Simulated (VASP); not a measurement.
# ZrBr: work function with PBE

ZrBr, a slab with vacuum:

```
CELL_PARAMETERS angstrom
3.53121 0.00000 0.00000
1.75347 3.06509 0.00000
0.00000 0.00000 30.76719
ATOMIC_POSITIONS crystal
Br 0.66496 0.66496 0.24377
Br 0.66235 0.66235 0.44207
Br 0.10740 0.10740 0.55793
Br 0.10479 0.10479 0.75623
Zr 0.33086 0.33086 0.30501
Zr 0.99645 0.99645 0.38083
Zr 0.77330 0.77330 0.61917
Zr 0.43889 0.43889 0.69499
```

```
Program                : VASP 6.6.1
Task                   : work function
Functional             : PBE
Potentials or basis    : VASP PAW PBE potentials, release 64 (Br, Zr_sv)
Cutoff                 : 520 eV
k mesh                 : 7 × 7 × 1
Occupations            : fermi-dirac, width 0.05 eV
Spin                   : no spin polarisation
Dipole correction      : yes
Further INCAR settings : ALGO = Normal; EDIFF = 1e-06
```

The largest force is 0.058 eV/Å, the band gap on the k mesh is none (metal or under the smearing width) and the work function of the upper face is 3.53 eV. The work function of the lower face is 3.53 eV.

Forces on the atoms (eV/Å):
```
Br  -0.004 -0.002 -0.058
Br   0.006  0.004  0.001
Br  -0.006 -0.004 -0.001
Br   0.004  0.002  0.058
Zr   0.001  0.000 -0.051
Zr   0.000  0.000  0.044
Zr   0.000  0.000 -0.044
Zr  -0.001  0.000  0.051
```

Levels at points of the mesh, in eV from the Fermi level:
| k point | band 36 | band 37 | band 38 | band 39 | band 40 | band 41 |
| --- | --- | --- | --- | --- | --- | --- |
| (0.00, 0.00, 0.00) | -1.70 | 0.06 | 0.07 | 0.12 | 0.12 | 0.64 |

Wall time 6.5 min on 1 thread of Intel(R) Xeon(R) Platinum 8488C (Sapphire Rapids), on a shared host, peak memory 0.58 GiB.
